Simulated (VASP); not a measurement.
# Gap of InP, level by level, part 4 of 8

Wanted: bands and gap of InP from one functional after another. LASPH is on for some levels and off for others; the table marks which. The start is a cell from a database of measured crystal structures.

VASP 6.6.1, plane waves and PAW; the level of theory is named at each step.

Still holding for the runs below: Spin-orbit coupling is off here; with elements this heavy it splits and shifts levels by tenths of an eV or more.

So far, least gap on mesh and path (eV): step 2 (bands, level LDA, k 4×4×4) 0.469; step 3 (bands, level PBE, k 4×4×4) 0.676; step 4 (bands, level r2SCAN, k 4×4×4) 1.14; step 5 (bands, level TB-mBJ, k 4×4×4) 1.68; step 6 (bands, level BLYP, k 4×4×4) 0.588.

## 7. Bands with TPSS, k 4×4×4

This step: TPSS; plane waves and PAW (In_d, P) (VASP 6.6.1).

TPSS is an older meta-GGA.

Input file INCAR:

```
SYSTEM = InP
PREC = Accurate
ENCUT = 400
EDIFF = 1E-06
NELM = 100
ISMEAR = 0
SIGMA = 0.02
LREAL = .FALSE.
ALGO = Normal
METAGGA = TPSS
LASPH = .TRUE.
NBANDS = 21
LORBIT = 11
LWAVE = .FALSE.
LCHARG = .FALSE.
KPAR = 4
```

Input file POSCAR:

```
InP
1.0
    0.0000000000      2.9343500000      2.9343500000
    2.9343500000      0.0000000000      2.9343500000
    2.9343500000      2.9343500000      0.0000000000
In P
1 1
Direct
    0.0000000000      0.0000000000      0.0000000000
    0.2500000000      0.2500000000      0.2500000000
```

Input file KPOINTS:

```
Automatic mesh
0
Gamma
4 4 4
0 0 0
```

Input file KPOINTS_OPT:

```
Line mode
16
Line-mode
Reciprocal
  0.00000000   0.00000000   0.00000000 GAMMA
  0.50000000   0.00000000   0.50000000 X

  0.50000000   0.00000000   0.50000000 X
  0.50000000   0.25000000   0.75000000 W

  0.50000000   0.25000000   0.75000000 W
  0.37500000   0.37500000   0.75000000 K

  0.37500000   0.37500000   0.75000000 K
  0.00000000   0.00000000   0.00000000 GAMMA

  0.00000000   0.00000000   0.00000000 GAMMA
  0.50000000   0.50000000   0.50000000 L

  0.50000000   0.50000000   0.50000000 L
  0.62500000   0.25000000   0.62500000 U

  0.62500000   0.25000000   0.62500000 U
  0.50000000   0.25000000   0.75000000 W

  0.50000000   0.25000000   0.75000000 W
  0.50000000   0.50000000   0.50000000 L

  0.50000000   0.50000000   0.50000000 L
  0.37500000   0.37500000   0.75000000 K

  0.62500000   0.25000000   0.62500000 U
  0.50000000   0.00000000   0.50000000 X
```

The projector-augmented-wave data sets are In_d and P (PBE family, release 64).

Run with:

```sh
$ mpirun -np 4 vasp_std
```

Numbers of over 12 decimals in the logs are rounded to 6 here.

What it wrote:

```text
[... set-up lines as in an earlier step ...]
 entering main loop
       N       E                     dE             d eps       ncg     rms          rms(c)
DAV:   1     0.101715260666E+03    0.10172E+03   -0.64939E+03   341   0.770E+02
DAV:   2    -0.150204890306E+02   -0.11674E+03   -0.10921E+03   351   0.235E+02
DAV:   3    -0.237060932765E+02   -0.86856E+01   -0.86076E+01   407   0.670E+01
DAV:   4    -0.239057336944E+02   -0.19964E+00   -0.19947E+00   409   0.964E+00
[...]
DAV:  13    -0.211342637837E+02    0.27275E-05   -0.14220E-05   457   0.243E-02    0.230E-02
DAV:  14    -0.211342668182E+02   -0.30344E-05   -0.94179E-06   366   0.177E-02    0.663E-03
DAV:  15    -0.211342669348E+02   -0.11662E-06   -0.70640E-07   364   0.426E-03
   1 F= -.21134267E+02 E0= -.21134267E+02  d E =-.292417E-28
 Start KPOINTS_OPT (optional k-point list driver)
k-point batch [1-8\160]
       N       E                     dE             ncg
DAV:   1     0.442015033532E+03   -0.11077E+03      352
DAV:   2    -0.538871102799E+03   -0.98089E+03      366
DAV:   3    -0.616520271185E+03   -0.77649E+02      376
DAV:   4    -0.618594844440E+03   -0.20746E+01      406
DAV:   5    -0.618693166650E+03   -0.98322E-01      505
DAV:   6    -0.618694886203E+03   -0.17196E-02      430
DAV:   7    -0.618694918036E+03   -0.31833E-04      500
DAV:   8    -0.618694918404E+03   -0.36802E-06      332
[...]
k-point batch [153-160\160]
       N       E                     dE             ncg
DAV:   1     0.309761843798E+03   -0.40962E+04      341
DAV:   2    -0.633639636601E+03   -0.94340E+03      372
DAV:   3    -0.711160166904E+03   -0.77521E+02      433
DAV:   4    -0.713161772141E+03   -0.20016E+01      394
DAV:   5    -0.713258555768E+03   -0.96784E-01      510
DAV:   6    -0.713260220268E+03   -0.16645E-02      410
DAV:   7    -0.713260258167E+03   -0.37899E-04      505
DAV:   8    -0.713260258720E+03   -0.55267E-06      337
```

Run time: 32 s. Hardware: 4 MPI ranks of Intel Xeon 6975P-C (Granite Rapids), shared host; peak memory 0.58 GiB; 2.1 min of CPU time.

Parts of OUTCAR (step 7):

```text
  Total        0.9818174      0.9818174      0.9818174     -0.0000000      0.0000000     -0.0000000
  in kB       31.1297448     31.1297448     31.1297448     -0.0000000      0.0000000     -0.0000000
  external PRESSURE =      31.1297448 kB  Pullay stress =       0.0000000 kB

 POSITION                                       TOTAL-FORCE (eV/Angst)
 -----------------------------------------------------------------------------------
      0.00000      0.00000      0.00000         0.000000      0.000000      0.000000
      1.46717      1.46717      1.46717        -0.000000     -0.000000     -0.000000
 -----------------------------------------------------------------------------------
    total drift:                                0.000002      0.000002      0.000002

  FREE ENERGIE OF THE ION-ELECTRON SYSTEM (eV)
  ---------------------------------------------------
  free  energy   TOTEN  =       -21.1342669348 eV

  energy  without entropy=      -21.1342669348  energy(sigma->0) =      -21.13426693

[... 2 parts as in an earlier step ...]

[... 1 further part left out ...]
[key lines of the parts left out:]
E-fermi :   5.3115
```

At this level the cell is under a pressure of 3.1 GPa, so at these settings it is away from equilibrium.

The electronic bands at the labelled points (eV, zero at the valence-band top; v1 is the highest filled band, c1 the lowest empty one):

| point | v3 | v2 | v1 | c1 | c2 | c3 | c4 |
| --- | --- | --- | --- | --- | --- | --- | --- |
| Γ | 0.00 | 0.00 | 0.00 | 0.81 | 4.21 | 4.21 | 4.21 |
| 0.53 of the way | -3.57 | -1.53 | -1.53 | 2.45 | 3.19 | 6.78 | 6.78 |
| X | -5.76 | -2.35 | -2.35 | 1.78 | 2.34 | 9.37 | 9.81 |
| 0.47 of the way | -5.70 | -2.65 | -2.64 | 2.61 | 3.09 | 7.99 | 8.03 |
| W | -5.61 | -2.99 | -2.95 | 4.32 | 4.49 | 5.71 | 6.33 |
| 0.47 of the way | -5.61 | -3.23 | -2.44 | 3.28 | 4.51 | 6.44 | 7.00 |
| K | -5.62 | -3.35 | -1.96 | 2.41 | 4.47 | 7.66 | 7.68 |
| 0.47 of the way | -4.03 | -2.21 | -0.66 | 3.01 | 4.95 | 5.24 | 5.25 |
| Γ | 0.00 | 0.00 | 0.00 | 0.81 | 4.21 | 4.21 | 4.21 |
| 0.47 of the way | -3.21 | -0.51 | -0.51 | 1.91 | 4.87 | 4.87 | 5.24 |
| L | -5.77 | -0.98 | -0.98 | 1.59 | 4.91 | 4.91 | 7.15 |
| 0.53 of the way | -5.59 | -2.64 | -1.44 | 2.78 | 4.64 | 6.02 | 7.02 |
| U | -5.62 | -3.35 | -1.96 | 2.41 | 4.47 | 7.66 | 7.68 |
| 0.47 of the way | -5.61 | -3.26 | -2.35 | 3.10 | 4.50 | 6.61 | 7.13 |
| W | -5.61 | -2.99 | -2.95 | 4.32 | 4.49 | 5.71 | 6.33 |
| 0.47 of the way | -5.56 | -2.82 | -1.73 | 3.38 | 4.24 | 6.01 | 7.45 |
| L | -5.77 | -0.98 | -0.98 | 1.59 | 4.91 | 4.91 | 7.15 |
| 0.53 of the way | -5.59 | -2.64 | -1.44 | 2.78 | 4.64 | 6.02 | 7.02 |
| K | -5.62 | -3.35 | -1.96 | 2.41 | 4.47 | 7.66 | 7.68 |
| jump to U | -5.62 | -3.35 | -1.96 | 2.41 | 4.47 | 7.66 | 7.68 |
| 0.47 of the way | -5.72 | -2.83 | -2.23 | 2.10 | 3.03 | 8.49 | 8.80 |
| X | -5.76 | -2.35 | -2.35 | 1.78 | 2.34 | 9.37 | 9.81 |

Of the projections kept (In, P), the largest for each band there; the rest of the weight can lie on other orbitals:

```
point       v3      v2      v1       c1       c2       c3       c4
    Γ   P 0.76  P 0.76  P 0.76   P 0.52  In 0.96  In 0.96  In 0.96
    X  In 0.74  P 0.61  P 0.61  In 0.75  In 0.72   P 0.81  In 0.59
    W  In 0.75  P 0.60  P 0.54   P 0.64   P 0.54  In 0.76  In 0.91
    K  In 0.73  P 0.56  P 0.62  In 0.72   P 0.54  In 0.63   P 0.51
    Γ   P 0.76  P 0.76  P 0.76   P 0.52  In 0.96  In 0.96  In 0.96
    L  In 0.64  P 0.67  P 0.67  In 0.65  In 0.87  In 0.87   P 0.72
```

The electronic bands as a text plot (rows in eV, shown from -5.8 to 6.8 only):

```
    6.6 |    +       +++  +            +     +  +++         +
    6.0 |   +        ++    ++               +    +  ++     +
    5.5 |                   ++++      +           ++  +   +
    5.0 |  +             ++++++ +    +++++++ ++        +++  +
    4.5 |++          ++++     +++++++      ++  +++++++++ +++ +
    3.9 |++         +++         +                + ++         +
    3.4 |  + +      +  +                             +
    2.9 |   + ++   +      +++++             ++  +     +    ++  +
    2.4 |  + ++ ++++    ++     +           +  ++          +  ++ +
    1.8 | +    ++++             +   +++++++            +++     ++
    1.3 |+                       + +
    0.8 |                         +
    0.3 |                         *
   -0.3 |**                   **** ***
   -0.8 |  *                **     *  *****             *
   -1.3 | * **             *  ***          **        *** ***
   -1.8 |  *  **        ***         *      * ***    * *   * ***
   -2.4 |   *   ****   *     * *            *   *  * *         **
   -2.9 |           ***    ** *      *       *   ** *      *   *
   -3.4 |    *         ****                   ***  *        ***
   -3.9 |     *              *        *
   -4.5 |                              *
   -5.0 |      *           **
   -5.5 |       ***********             *************************
         Γ       X    W  K        Γ      L     U  W     L   K|U X
```

The gap is 0.81 eV, direct at Γ. Against LDA that is +0.34 eV; this run took 4.1 times the core time.

## 8. Starting orbitals for the hybrid with PBE, k 4×4×4

This step: PBE; plane waves and PAW (In_d, P) (VASP 6.6.1).

A hybrid converges badly from random orbitals, so a cheap semilocal run writes a WAVECAR on the same mesh first.

Input file INCAR:

```
SYSTEM = InP
PREC = Accurate
ENCUT = 400
EDIFF = 1E-05
NELM = 100
ISMEAR = 0
SIGMA = 0.02
LREAL = .FALSE.
ALGO = Normal
GGA = PE
NBANDS = 15
LORBIT = 11
LWAVE = .TRUE.
LCHARG = .FALSE.
KPAR = 4
```

POSCAR is that of step 7.

KPOINTS is that of step 7.

Run with:

```sh
$ mpirun -np 4 vasp_std
```

What it wrote:

```text
[... set-up lines as in an earlier step ...]
 entering main loop
       N       E                     dE             d eps       ncg     rms          rms(c)
DAV:   1     0.108221507771E+03    0.10822E+03   -0.74554E+03   240   0.113E+03
DAV:   2    -0.121304497430E+01   -0.10943E+03   -0.10465E+03   268   0.283E+02
DAV:   3    -0.853414990798E+01   -0.73211E+01   -0.72868E+01   310   0.777E+01
DAV:   4    -0.872081856355E+01   -0.18667E+00   -0.18657E+00   312   0.132E+01
DAV:   5    -0.872957494516E+01   -0.87564E-02   -0.87557E-02   351   0.251E+00    0.567E+00
DAV:   6    -0.830519504441E+01    0.42438E+00   -0.67895E-01   397   0.140E+01    0.347E+00
DAV:   7    -0.827336483438E+01    0.31830E-01   -0.19294E-01   328   0.358E+00    0.127E+00
DAV:   8    -0.827439901129E+01   -0.10342E-02   -0.18190E-02   325   0.176E+00    0.374E-01
DAV:   9    -0.827533621630E+01   -0.93721E-03   -0.21158E-03   268   0.563E-01    0.194E-01
DAV:  10    -0.827541984771E+01   -0.83631E-04   -0.23068E-04   409   0.152E-01    0.138E-01
DAV:  11    -0.827546936818E+01   -0.49520E-04   -0.24505E-05   247   0.411E-02    0.560E-02
DAV:  12    -0.827549290015E+01   -0.23532E-04   -0.50586E-05   282   0.103E-01    0.212E-02
DAV:  13    -0.827549326529E+01   -0.36514E-06   -0.20201E-06   176   0.125E-02
   1 F= -.82754933E+01 E0= -.82754933E+01  d E =-.108845E-24
 writing wavefunctions
```

Wall time 1.8 s (4 MPI ranks); peak memory 0.54 GiB; 5 s of CPU time.

From OUTCAR (step 8):

```text
   k-points           NKPTS =      8   k-points in BZ     NKDIM =      8   number of bands    NBANDS=     15

   NELECT =      18.0000    total number of electrons

 E-fermi :   5.3327

 k-point     1 :       0.0000    0.0000    0.0000
  band No.  band energies     occupation
    ...
      5      -8.8875      2.00000
      6      -6.3050      2.00000
      7       5.1913      2.00000
      8       5.1913      2.00000
      9       5.1913      2.00000
     10       5.8677      0.00000
     11       9.2513      0.00000
     12       9.2513      0.00000
     13       9.2513      0.00000
     14      13.7377      0.00000
    ...

  Total        1.0007065      1.0007065      1.0007065     -0.0000000     -0.0000000      0.0000000
  in kB       31.7286468     31.7286468     31.7286468     -0.0000000     -0.0000000      0.0000000
  external PRESSURE =      31.7286468 kB  Pullay stress =       0.0000000 kB

 POSITION                                       TOTAL-FORCE (eV/Angst)
 -----------------------------------------------------------------------------------
      0.00000      0.00000      0.00000        -0.000000     -0.000000      0.000000
      1.46717      1.46717      1.46717         0.000000      0.000000     -0.000000
 -----------------------------------------------------------------------------------
    total drift:                                0.000000      0.000000     -0.000000

  FREE ENERGIE OF THE ION-ELECTRON SYSTEM (eV)
  ---------------------------------------------------
  free  energy   TOTEN  =        -8.2754932653 eV

  energy  without entropy=       -8.2754932653  energy(sigma->0) =       -8.27549327

[... 8 parts as in an earlier step ...]

[... 8 further parts left out ...]
```

The gap is read on the k-mesh alone, so it is an upper bound where the band edges lie off the mesh.

A gap read on the k-mesh alone can miss the band edges.

This step gave:

| Property | Result |
| --- | --- |
| SCF cycles | 13 |
| bands | 15 |
| free energy (TOTEN) | -8.275 eV |
| Fermi energy | 5.333 eV |
| pressure | 3.173 GPa |
| gap on the k-mesh | 0.6764 eV |
| least direct gap on the k-mesh | 0.6764 eV |

## 9. Bands with HSE06, k 4×4×4

This step: HSE06; plane waves and PAW (In_d, P) (VASP 6.6.1).

HSE06 mixes in a quarter of exact exchange at short range, at far higher cost; in semiconductors this cures much of the gap error, while metals seldom gain.

Input file INCAR:

```
SYSTEM = InP
PREC = Accurate
ENCUT = 400
EDIFF = 1E-06
NELM = 100
ISMEAR = 0
SIGMA = 0.02
LREAL = .FALSE.
ALGO = Normal
LHFCALC = .TRUE.
AEXX = 0.25
GGA = PE
HFSCREEN = 0.2
LASPH = .TRUE.
NBANDS = 15
PRECFOCK = Fast
LORBIT = 11
LWAVE = .FALSE.
LCHARG = .FALSE.
KPAR = 4
```

POSCAR is that of step 8.

KPOINTS is that of step 8.

Edit KPOINTS_OPT of step 7 so:

```diff
@@ -1,3 +1,3 @@
 Line mode
-16
+6
 Line-mode
```

The run starts from files that an earlier step left in the folder.

Run with:

```sh
$ mpirun -np 4 vasp_std
```

What it wrote:

```text
[banner, memory and clock lines left out]
running    4 mpi-ranks, on    1 nodes
[...]
LDA part: xc-table for (Slater+PW92), standard interpolation
 found WAVECAR, reading the header
 POSCAR, INCAR and KPOINTS ok, starting setup
[...]
reading WAVECAR
 the WAVECAR file was read successfully
 initial charge from wavefunction
 entering main loop
       N       E                     dE             d eps       ncg     rms          rms(c)
DAV:   1    -0.992131530211E+01   -0.99213E+01   -0.36546E-01   320   0.829E+00    0.360E+00
DAV:   2    -0.992731306469E+01   -0.59978E-02   -0.36095E-02   307   0.166E+00    0.374E+00
DAV:   3    -0.992694600686E+01    0.36706E-03   -0.14839E-03   341   0.575E-01    0.250E+00
DAV:   4    -0.992679071443E+01    0.15529E-03   -0.19659E-04   364   0.187E-01    0.158E+00
DAV:   5    -0.992674660762E+01    0.44107E-04   -0.37348E-05   319   0.713E-02    0.962E-01
DAV:   6    -0.992673372166E+01    0.12886E-04   -0.10234E-05   318   0.352E-02    0.584E-01
DAV:   7    -0.992672921732E+01    0.45043E-05   -0.20784E-06   224   0.176E-02    0.354E-01
DAV:   8    -0.992672856897E+01    0.64835E-06   -0.75953E-07   142   0.967E-03
   1 F= -.99267286E+01 E0= -.99267286E+01  d E =-.230356E-31
 Start KPOINTS_OPT (optional k-point list driver)
k-point batch [1-8\60]
       N       E                     dE             ncg
DAV:   1     0.221488082032E+03   -0.25633E+04      240
DAV:   2    -0.806449764261E+03   -0.10279E+04      247
DAV:   3    -0.880422304315E+03   -0.73973E+02      317
DAV:   4    -0.882883024218E+03   -0.24607E+01      332
DAV:   5    -0.882974842562E+03   -0.91818E-01      386
DAV:   6    -0.882976898715E+03   -0.20562E-02      354
DAV:   7    -0.882976944007E+03   -0.45292E-04      386
DAV:   8    -0.882976944593E+03   -0.58537E-06      289
[...]
k-point batch [57-60\60]
       N       E                     dE             ncg
DAV:   1     0.224263948353E+04   -0.23423E+04      127
DAV:   2     0.176502961659E+04   -0.47761E+03      134
DAV:   3     0.173609028874E+04   -0.28939E+02      148
DAV:   4     0.173527023688E+04   -0.82005E+00      184
DAV:   5     0.173524088677E+04   -0.29350E-01      192
DAV:   6     0.173523995703E+04   -0.92975E-03      192
DAV:   7     0.173523993884E+04   -0.18186E-04      192
DAV:   8     0.173523993866E+04   -0.18632E-06      144
```

Elapsed: 71 s, on 4 MPI ranks; peak memory 0.98 GiB; 4.7 min of CPU time.

Parts of OUTCAR (step 9):

```text
 POSITION                                       TOTAL-FORCE (eV/Angst)
 -----------------------------------------------------------------------------------
      0.00000      0.00000      0.00000         0.000000      0.000000      0.000000
      1.46717      1.46717      1.46717        -0.000000     -0.000000     -0.000000
 -----------------------------------------------------------------------------------
    total drift:                                0.000169      0.000158      0.000109

  FREE ENERGIE OF THE ION-ELECTRON SYSTEM (eV)
  ---------------------------------------------------
  free  energy   TOTEN  =        -9.9267285690 eV

  energy  without entropy=       -9.9267285690  energy(sigma->0) =       -9.92672857

[... 1 part as in an earlier step ...]

[... 2 further parts left out ...]
[key lines of the parts left out:]
E-fermi :   4.8930
```

The k-mesh is coarse for exact exchange; levels may shift by about 0.1 eV on a finer one.

Electronic bands along the path, in eV, zero at the valence-band top; v1 is the highest filled band, c1 the lowest empty one:

```
          point     v3     v2     v1    c1    c2     c3     c4
              Γ   0.00   0.00   0.00  1.53  4.94   4.94   4.94
0.60 of the way  -4.30  -1.86  -1.86  2.91  3.83   8.18   8.18
              X  -6.23  -2.53  -2.53  2.40  3.02  10.44  10.91
0.60 of the way  -6.11  -2.98  -2.94  3.74  4.27   8.18   8.40
              W  -6.05  -3.20  -3.13  5.06  5.41   6.52   7.06
0.40 of the way  -6.05  -3.42  -2.70  4.19  5.36   7.13   7.67
              K  -6.06  -3.57  -2.11  3.08  5.30   8.57   8.62
0.40 of the way  -4.76  -2.70  -0.90  3.88  5.98   6.05   6.32
              Γ   0.00   0.00   0.00  1.53  4.94   4.94   4.94
0.40 of the way  -2.83  -0.43  -0.43  2.65  5.54   5.54   5.68
              L  -6.22  -1.05  -1.05  2.29  5.67   5.67   8.06
0.60 of the way  -6.00  -3.03  -1.64  3.49  5.61   7.12   7.78
              U  -6.06  -3.57  -2.11  3.08  5.30   8.57   8.62
0.40 of the way  -6.05  -3.51  -2.42  3.63  5.33   7.66   8.11
              W  -6.05  -3.20  -3.13  5.06  5.41   6.52   7.06
0.40 of the way  -5.97  -3.20  -2.04  4.36  5.00   6.85   8.50
              L  -6.22  -1.05  -1.05  2.29  5.67   5.67   8.06
0.60 of the way  -6.00  -3.03  -1.64  3.49  5.61   7.12   7.78
              K  -6.06  -3.57  -2.11  3.08  5.30   8.57   8.62
      jump to U  -6.06  -3.57  -2.11  3.08  5.30   8.57   8.62
0.40 of the way  -6.16  -3.12  -2.37  2.78  3.95   9.35   9.64
              X  -6.23  -2.53  -2.53  2.40  3.02  10.44  10.91
```

Of the projections kept (In, P), the largest for each band there; the rest of the weight can lie on other orbitals:

```
point       v3      v2      v1       c1       c2       c3       c4
    Γ   P 0.74  P 0.74  P 0.74  In 0.51  In 0.95  In 0.95  In 0.95
    X  In 0.75  P 0.59  P 0.59  In 0.75  In 0.77   P 0.79  In 0.59
    W  In 0.76  P 0.59  P 0.54   P 0.63  In 0.52  In 0.75  In 0.91
    K  In 0.75  P 0.55  P 0.61  In 0.75  In 0.51   P 0.51  In 0.63
    Γ   P 0.74  P 0.74  P 0.74  In 0.51  In 0.95  In 0.95  In 0.95
    L  In 0.66  P 0.66  P 0.66  In 0.67  In 0.87  In 0.87   P 0.71
```

The electronic bands as a text plot (rows in eV, shown from -6.2 to 4.9 only):

```
    4.7 |+           ++         +++              + +          +
    4.2 | ++        +  +                            +
    3.8 |   +++    ++     ++++                  +    ++
    3.3 |      ++ +     ++    ++            ++++          ++++ ++
    2.8 | ++ ++  + +                 +     +           + +    ++
    2.4 |      ++++             +  ++ +++++             +       +
    1.9 |
    1.4 |+                       ++
    1.0 |
    0.5 |
    0.1 |*                      *****
   -0.4 | **                  ***    *
   -0.9 |                   **        *****             *
   -1.3 | ***             **  ***  **      **        *** **
   -1.8 |    **                              **     *      **
   -2.3 |      **       **                  *  **    **   *  ***
   -2.7 |   *    **** **    **       *           * *           **
   -3.2 |           ****      **             *   ****      *  *
   -3.7 |               ****                  ***           **
   -4.1 |    **
   -4.6 |                   **        **
   -5.1 |
   -5.5 |      **         **            *
   -6.0 |        *********               ************************
         Γ       X    W  K        Γ      L     U  W     L   K|U X
```

The gap is 1.53 eV, direct at Γ. Against LDA that is +1.06 eV; this run took 9.1 times the core time, on fewer points of the path.

(Part 4 of 8 ends here.)

[Lines on the potential files, build, host, timing and source positions are cut from VASP's logs without a mark.]

[Logs are printed without paths, hosts, clocks, repeated set-up lines and the standing remarks that a program may print on its own settings, such as how far it seeks lower states.]

[Hosts, paths, dates, database ids (printed as entryN), source tags and the programs' standing remarks are cut or masked in the printed files.]

[A measured line is paired with the nearest computed mode of its activity, which favours agreement.]

[In band tables of VASP the shares of atoms and orbitals are scaled to a sum of 1 inside the atoms' spheres.]
